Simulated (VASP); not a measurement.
# NdB2Rh3 (P6/mmm) in VASP: single point with PBEsol

Aim: the single point of NdB2Rh3 with PBEsol.

Everything below comes from runs of VASP 6.6.1. Logs are shortened: lines on timing, memory, paths and dates and some standing lists are left out, and cuts for length are marked.

## (1) The cell of the first run

The structure is hexagonal, space group P6/mmm (No. 191). The conventional cell has a = 5.566 Å, b = 5.566 Å, c = 2.898 Å, α = 90.00°, β = 90.00°, γ = 120.00°. Nd (site symmetry 6/mmm) has 2 Nd at 2.90 Å and 12 Rh at 3.14 Å and 6 B at 3.21 Å within 3.8 Å. Within 2.9 Å of B (site symmetry -6m2) lie 6 Rh at 2.16 Å and 2 B at 2.90 Å. Rh (site symmetry mmm) has 4 B at 2.16 Å and 6 Rh at 2.78 to 2.90 Å within 2.9 Å.

## (2) Single point, PBEsol, collinear spin, ferromagnetic start

Input file INCAR:

```
ALGO = Normal ; EDIFF = 1E-6
ENCUT = 520 ; GGA = PS
ISIF = 2 ; ISMEAR = 0
ISPIN = 2 ; LASPH = T
LCHARG = F ; LMAXMIX = 6
LORBIT = 11 ; LREAL = F
LWAVE = F ; MAGMOM = 3 0 0 0 0 0
NBANDS = 46 ; NELM = 150
PREC = Accurate ; SIGMA = 0.1
```

Input file KPOINTS:

```
k-points
0
Gamma
  6 6 10
```

Input file POSCAR:

```
NdB2Rh3
1.0
    5.5660613284      0.0000000000      0.0000000000
   -2.7830306642      4.8203505094      0.0000000000
    0.0000000000      0.0000000000      2.8975909158
Nd B Rh
1 2 3
Direct
    0.0000000000      0.0000000000      0.0000000000
    0.3333333333      0.6666666667      0.0000000000
    0.6666666667      0.3333333333      0.0000000000
    0.5000000000      0.0000000000      0.5000000000
    0.5000000000      0.5000000000      0.5000000000
    0.0000000000      0.5000000000      0.5000000000
```

Potentials or basis: VASP PAW PBE potentials, release 64 (Nd, B, Rh_pv).

Launch:

```bash
$ cat potpaw_PBE.64/Nd/POTCAR potpaw_PBE.64/B/POTCAR potpaw_PBE.64/Rh_pv/POTCAR > POTCAR
$ mpirun -np 1 vasp_std > vasp.out
```

OUTCAR:

```text
EDIFF = 1E-6
   ENCUT = 520
   GGA = PS
   ISIF = 2
   ISMEAR = 0
   ISPIN = 2
   LASPH = T
   LORBIT = 11
   LREAL = F
   NELM = 150
   PREC = Accurate

 ion  position               nearest neighbor table
   1  0.000  0.000  0.000-   5 3.14   6 3.14   5 3.14   6 3.14   6 3.14   6 3.14   5 3.14   5 3.14
                             4 3.14   4 3.14   4 3.14   4 3.14
   2  0.333  0.667  0.000-   4 2.16   4 2.16   6 2.16   6 2.16   5 2.16   5 2.16
   3  0.667  0.333  0.000-   4 2.16   4 2.16   6 2.16   6 2.16   5 2.16   5 2.16
   4  0.500  0.000  0.500-   2 2.16   3 2.16   2 2.16   3 2.16   5 2.78   6 2.78   5 2.78   6 2.78
                             1 3.14   1 3.14   1 3.14   1 3.14
   5  0.500  0.500  0.500-   2 2.16   3 2.16   2 2.16   3 2.16   4 2.78   4 2.78   6 2.78   6 2.78
                             1 3.14   1 3.14   1 3.14   1 3.14
   6  0.000  0.500  0.500-   2 2.16   3 2.16   2 2.16   3 2.16   4 2.78   4 2.78   5 2.78   5 2.78
                             1 3.14   1 3.14   1 3.14   1 3.14

  LATTYP: Found a hexagonal cell.
 ALAT       =     5.5660613284
 C/A-ratio  =     0.5205819241

  Lattice vectors:

 A1 = (   5.5660613284,   0.0000000000,   0.0000000000)
 A2 = (  -2.7830306642,   4.8203505094,   0.0000000000)
 A3 = (   0.0000000000,   0.0000000000,   2.8975909158)

Analysis of symmetry for initial positions (statically):
=====================================================================
 Subroutine PRICEL returns:
 Original cell was already a primitive cell.

 Routine SETGRP: Setting up the symmetry group for a
 hexagonal supercell.

 Subroutine GETGRP returns: Found 24 space group operations
 (whereof 24 operations were pure point group operations)
 out of a pool of 24 trial point group operations.

The static configuration has the point symmetry D_6h.

Analysis of symmetry for dynamics (positions and initial velocities):
=====================================================================
 Subroutine PRICEL returns:
 Original cell was already a primitive cell.

 Routine SETGRP: Setting up the symmetry group for a
 hexagonal supercell.

 Subroutine GETGRP returns: Found 24 space group operations
 (whereof 24 operations were pure point group operations)
 out of a pool of 24 trial point group operations.

The dynamic configuration has the point symmetry D_6h.

Analysis of structural, dynamic, and magnetic symmetry:
=====================================================================
 Subroutine PRICEL returns:
 Original cell was already a primitive cell.

 Routine SETGRP: Setting up the symmetry group for a
 hexagonal supercell.

 Subroutine GETGRP returns: Found 24 space group operations
 (whereof 24 operations were pure point group operations)
 out of a pool of 24 trial point group operations.

The overall configuration has the point symmetry D_6h.

 Subroutine INISYM returns: Found 24 space group operations
 (whereof 24 operations are pure point group operations),
 and found     1 'primitive' translations

----------------------------------------------------------------------------------------

                                     Primitive cell

  volume of cell :      77.7434

  direct lattice vectors                    reciprocal lattice vectors
     5.566061328  0.000000000  0.000000000     0.179660255  0.103726897  0.000000000
    -2.783030664  4.820350509  0.000000000     0.000000000  0.207453794  0.000000000
     0.000000000  0.000000000  2.897590916     0.000000000  0.000000000  0.345114279

  length of vectors
     5.566061328  5.566061328  2.897590916     0.207453794  0.207453794  0.345114279

  position of ions in fractional coordinates (direct lattice)
     0.000000000  0.000000000  0.000000000
     0.333333333  0.666666667  0.000000000
     0.666666667  0.333333333  0.000000000
     0.500000000  0.000000000  0.500000000
     0.500000000  0.500000000  0.500000000
     1.000000000  0.500000000  0.500000000

  ion indices of the primitive-cell ions
   primitive index   ion index
                 1           1
                 2           2
[... 59 lines left out ...]
   number of dos      NEDOS =    301   number of ions     NIONS =      6
   total plane-waves  NPLWV =  42336
   dimension x,y,z NGX =    42 NGY =   42 NGZ =   24
   dimension x,y,z NGXF=    84 NGYF=   84 NGZF=   48
   ions per type =               1   2   3
   NGX,Y,Z   is equivalent  to a cutoff of  12.54, 12.54, 13.77 a.u.
   NGXF,Y,Z  is equivalent  to a cutoff of  25.09, 25.09, 27.54 a.u.
 SYSTEM =  unknown system
   PREC   = accura    normal or accurate (medium, high low for compatibility)
   ISTART =      0    job   : 0-new  1-cont  2-samecut
   ICHARG =      2    charge: 1-file 2-atom 10-const
   ISPIN  =      2    spin polarized calculation?
   LNONCOLLINEAR =      F non collinear calculations
   LSORBIT =      F    spin-orbit coupling
   LASPH  =      T    aspherical Exc in radial PAW
   ENCUT  =  520.0 eV  38.22 Ry    6.18 a.u.  10.35 10.35  5.39*2*pi/ulx,y,z
   NELM   =    150;   NELMIN=  2; NELMDL= -5     # of ELM steps
   EDIFF  = 0.1E-05   stopping-criterion for ELM
   LREAL  =      F    real-space projection
   EDIFFG = 0.1E-04   stopping-criterion for IOM
   NSW    =      0    number of steps for IOM
   IBRION =     -1    ionic relax: 0-MD 1-quasi-New 2-CG
   NFREE  =      0    steps in history (QN), initial steepest desc. (CG)
   ISIF   =      2    stress and relaxation
   ISYM   =      2    0-nonsym 1-usesym 2-fastsym
   POTIM  = 0.5000    time-step for ionic-motion
   TEBEG  =    0.0;   TEEND  =   0.0 temperature during run
   PSTRESS=    0.0 pullay stress
   NELECT =      65.0000    total number of electrons
   NUPDOWN=      -1.0000    fix difference up-down
   EMIN   =  10.00;   EMAX   =-10.00  energy-range for DOS
   EFERMI =   0.00;   METHOD = LEGACY
   ISMEAR =     0;   SIGMA  =   0.10  broadening in eV -4-tet -1-fermi 0-gaus
   EFERMI_NEDOS =   21; number of points for ismear=-14 and -15
   IALGO  =     38    algorithm
   IMIX   =      4    mixing-type and parameters
     AMIX     =   0.40;   BMIX     =  1.00
     AMIX_MAG =   1.60;   BMIX_MAG =  1.00
  volume/ion in A,a.u.               =      12.96        87.44
  Fermi-wavevector in a.u.,A,eV,Ry     =   1.542262  2.914452 32.362423  2.378571
  Thomas-Fermi vector in A             =   2.648091
   LORBIT       =     11    0 simple, 1 ext, 2 COOP (PROOUT), +10 PAW based schemes
   GGA     = PS    functional components
   LHFCALC =     F    Hartree Fock is set to
   AEXX    =    0.0000 exact exchange contribution
   IVDW    =     0    specifies the selected vdW correction
   LEPSILON=     F    determine dielectric tensor
   LRPA    =     F    only Hartree local field effects (RPA)
 spin polarized calculation
 Gauss-broadening in eV      SIGMA  =   0.10
  energy-cutoff  :      520.00
  volume of cell :       77.74
 maximum number of plane-waves:      2123
 NGX is ok and might be reduce to    42
   NGX = 21   NGY = 21   NGZ = 11

 number of electron      65.0000020 magnetization       0.0044591

 number of electron      65.0000016 magnetization      -0.0313111

 Free energy of the ion-electron system (eV)
  ---------------------------------------------------
  ext. energy  EPLUGINS =         0.00000000
  ---------------------------------------------------
  free energy    TOTEN  =       -48.21371106 eV

  energy without entropy =      -48.08763955  energy(sigma->0) =      -48.15067531

 E-fermi :   9.9737     XC(G=0): -13.2145

 val. band max:        9.9730457200   @ k =   0.1667   0.0000   0.2000
 cond. band min:       9.9740162174   @ k =   0.3333  -0.0000   0.5000
 fundamental gap:      0.0009704974
 Fermi energy:         9.9736730649

 spin component 1

 k-point     1 :       0.0000    0.0000    0.0000
  band No.  band energies     occupation
      1     -37.4467      1.00000
      2     -37.1229      1.00000
      3     -37.1229      1.00000
      4     -36.9681      1.00000
      5     -36.9229      1.00000
      6     -36.9229      1.00000
[... 1117 lines left out ...]
     43      14.2334      0.00000
     44      14.2888      0.00000

 [... further k-points ...]

 spin component 2

 k-point     1 :       0.0000    0.0000    0.0000
  band No.  band energies     occupation
      1     -37.4420      1.00000
      2     -37.1187      1.00000
      3     -37.1187      1.00000
      4     -36.9633      1.00000
      5     -36.9181      1.00000
      6     -36.9181      1.00000
[... 1117 lines left out ...]
     43      14.2179      0.00000
     44      14.2634      0.00000

 [... further k-points ...]

 [bands above 44 left out]

------------------------ aborting loop because EDIFF is reached ----------------------------------------

  FORCE on cell =-STRESS in cart. coord.  units (eV):
  Direction    XX          YY          ZZ          XY          YZ          ZX
  --------------------------------------------------------------------------------------
  -------------------------------------------------------------------------------------
  Total       -0.7959998     -0.7959998      0.4144679      0.0000000      0.0000000      0.0000000
  in kB      -16.4043810    -16.4043810      8.5415715      0.0000000      0.0000000      0.0000000
  external PRESSURE =      -8.0890635 kB  Pullay stress =       0.0000000 kB

 VOLUME and BASIS-vectors are now :
 -----------------------------------------------------------------------------
  energy-cutoff  :      520.00
  volume of cell :       77.74
      direct lattice vectors                 reciprocal lattice vectors
     5.566061328  0.000000000  0.000000000     0.179660255  0.103726897  0.000000000
    -2.783030664  4.820350509  0.000000000     0.000000000  0.207453794  0.000000000
     0.000000000  0.000000000  2.897590916     0.000000000  0.000000000  0.345114279

 POSITION                                       TOTAL-FORCE (eV/Angst)
 -----------------------------------------------------------------------------------
      0.00000      0.00000      0.00000         0.000000      0.000000      0.000000
     -0.00000      3.21357      0.00000        -0.000000      0.000000      0.000000
      2.78303      1.60678      0.00000         0.000000      0.000000     -0.000000
      2.78303      0.00000      1.44880         0.000000      0.000000      0.000000
      1.39152      2.41018      1.44880         0.000000      0.000000      0.000000
     -1.39152      2.41018      1.44880         0.000000      0.000000      0.000000
 -----------------------------------------------------------------------------------
    total drift:                               -0.000000     -0.000000     -0.000000

  FREE ENERGIE OF THE ION-ELECTRON SYSTEM (eV)
  ---------------------------------------------------
  free  energy   TOTEN  =       -48.2137110566 eV

  energy  without entropy=      -48.0876395536  energy(sigma->0) =      -48.15067531

 total charge

# of ion       s       p       d       f       tot
--------------------------------------------------
    1        1.978   5.315   0.651   3.168  11.112
    2        0.712   1.066   0.000   0.000   1.778
    3        0.712   1.066   0.000   0.000   1.778
    4        0.408   6.371   7.229   0.000  14.007
    5        0.408   6.371   7.229   0.000  14.007
    6        0.408   6.371   7.229   0.000  14.007
--------------------------------------------------
tot          4.625  26.559  22.339   3.168  56.691

 magnetization (x)

# of ion       s       p       d       f       tot
--------------------------------------------------
    1       -0.004  -0.002  -0.060   0.078   0.012
    2       -0.000  -0.004   0.000   0.000  -0.004
    3       -0.000  -0.004   0.000   0.000  -0.004
    4       -0.000  -0.001   0.002   0.000   0.001
    5       -0.000  -0.001   0.002   0.000   0.001
    6       -0.000  -0.001   0.002   0.000   0.001
--------------------------------------------------
tot         -0.005  -0.013  -0.052   0.078   0.007
```

It took 44 min on 1 thread of Intel Xeon Platinum 8259CL at 2.50GHz (Skylake/Cascade Lake), shared host; peak memory 0.41 GiB.

What came out:

| Quantity | Value |
| --- | --- |
| Free energy | -48.2137 eV |
| Pressure | -0.8 GPa |
| Net moment | -0.03 μB per cell |
| Valence electrons inside the program's atomic spheres | Nd 11.11; B 1.78; Rh 14.01 |

Caveat: the magnetic or orbital state may not be the lowest; the moments typed at the start vanished in this run; the PAW data sets were made with another functional, which shifts forces and pressure a little; spin-orbit coupling is left out, which moves the levels of the heavy elements; semilocal functionals describe open f shells poorly, which spoils levels, moments and volumes.
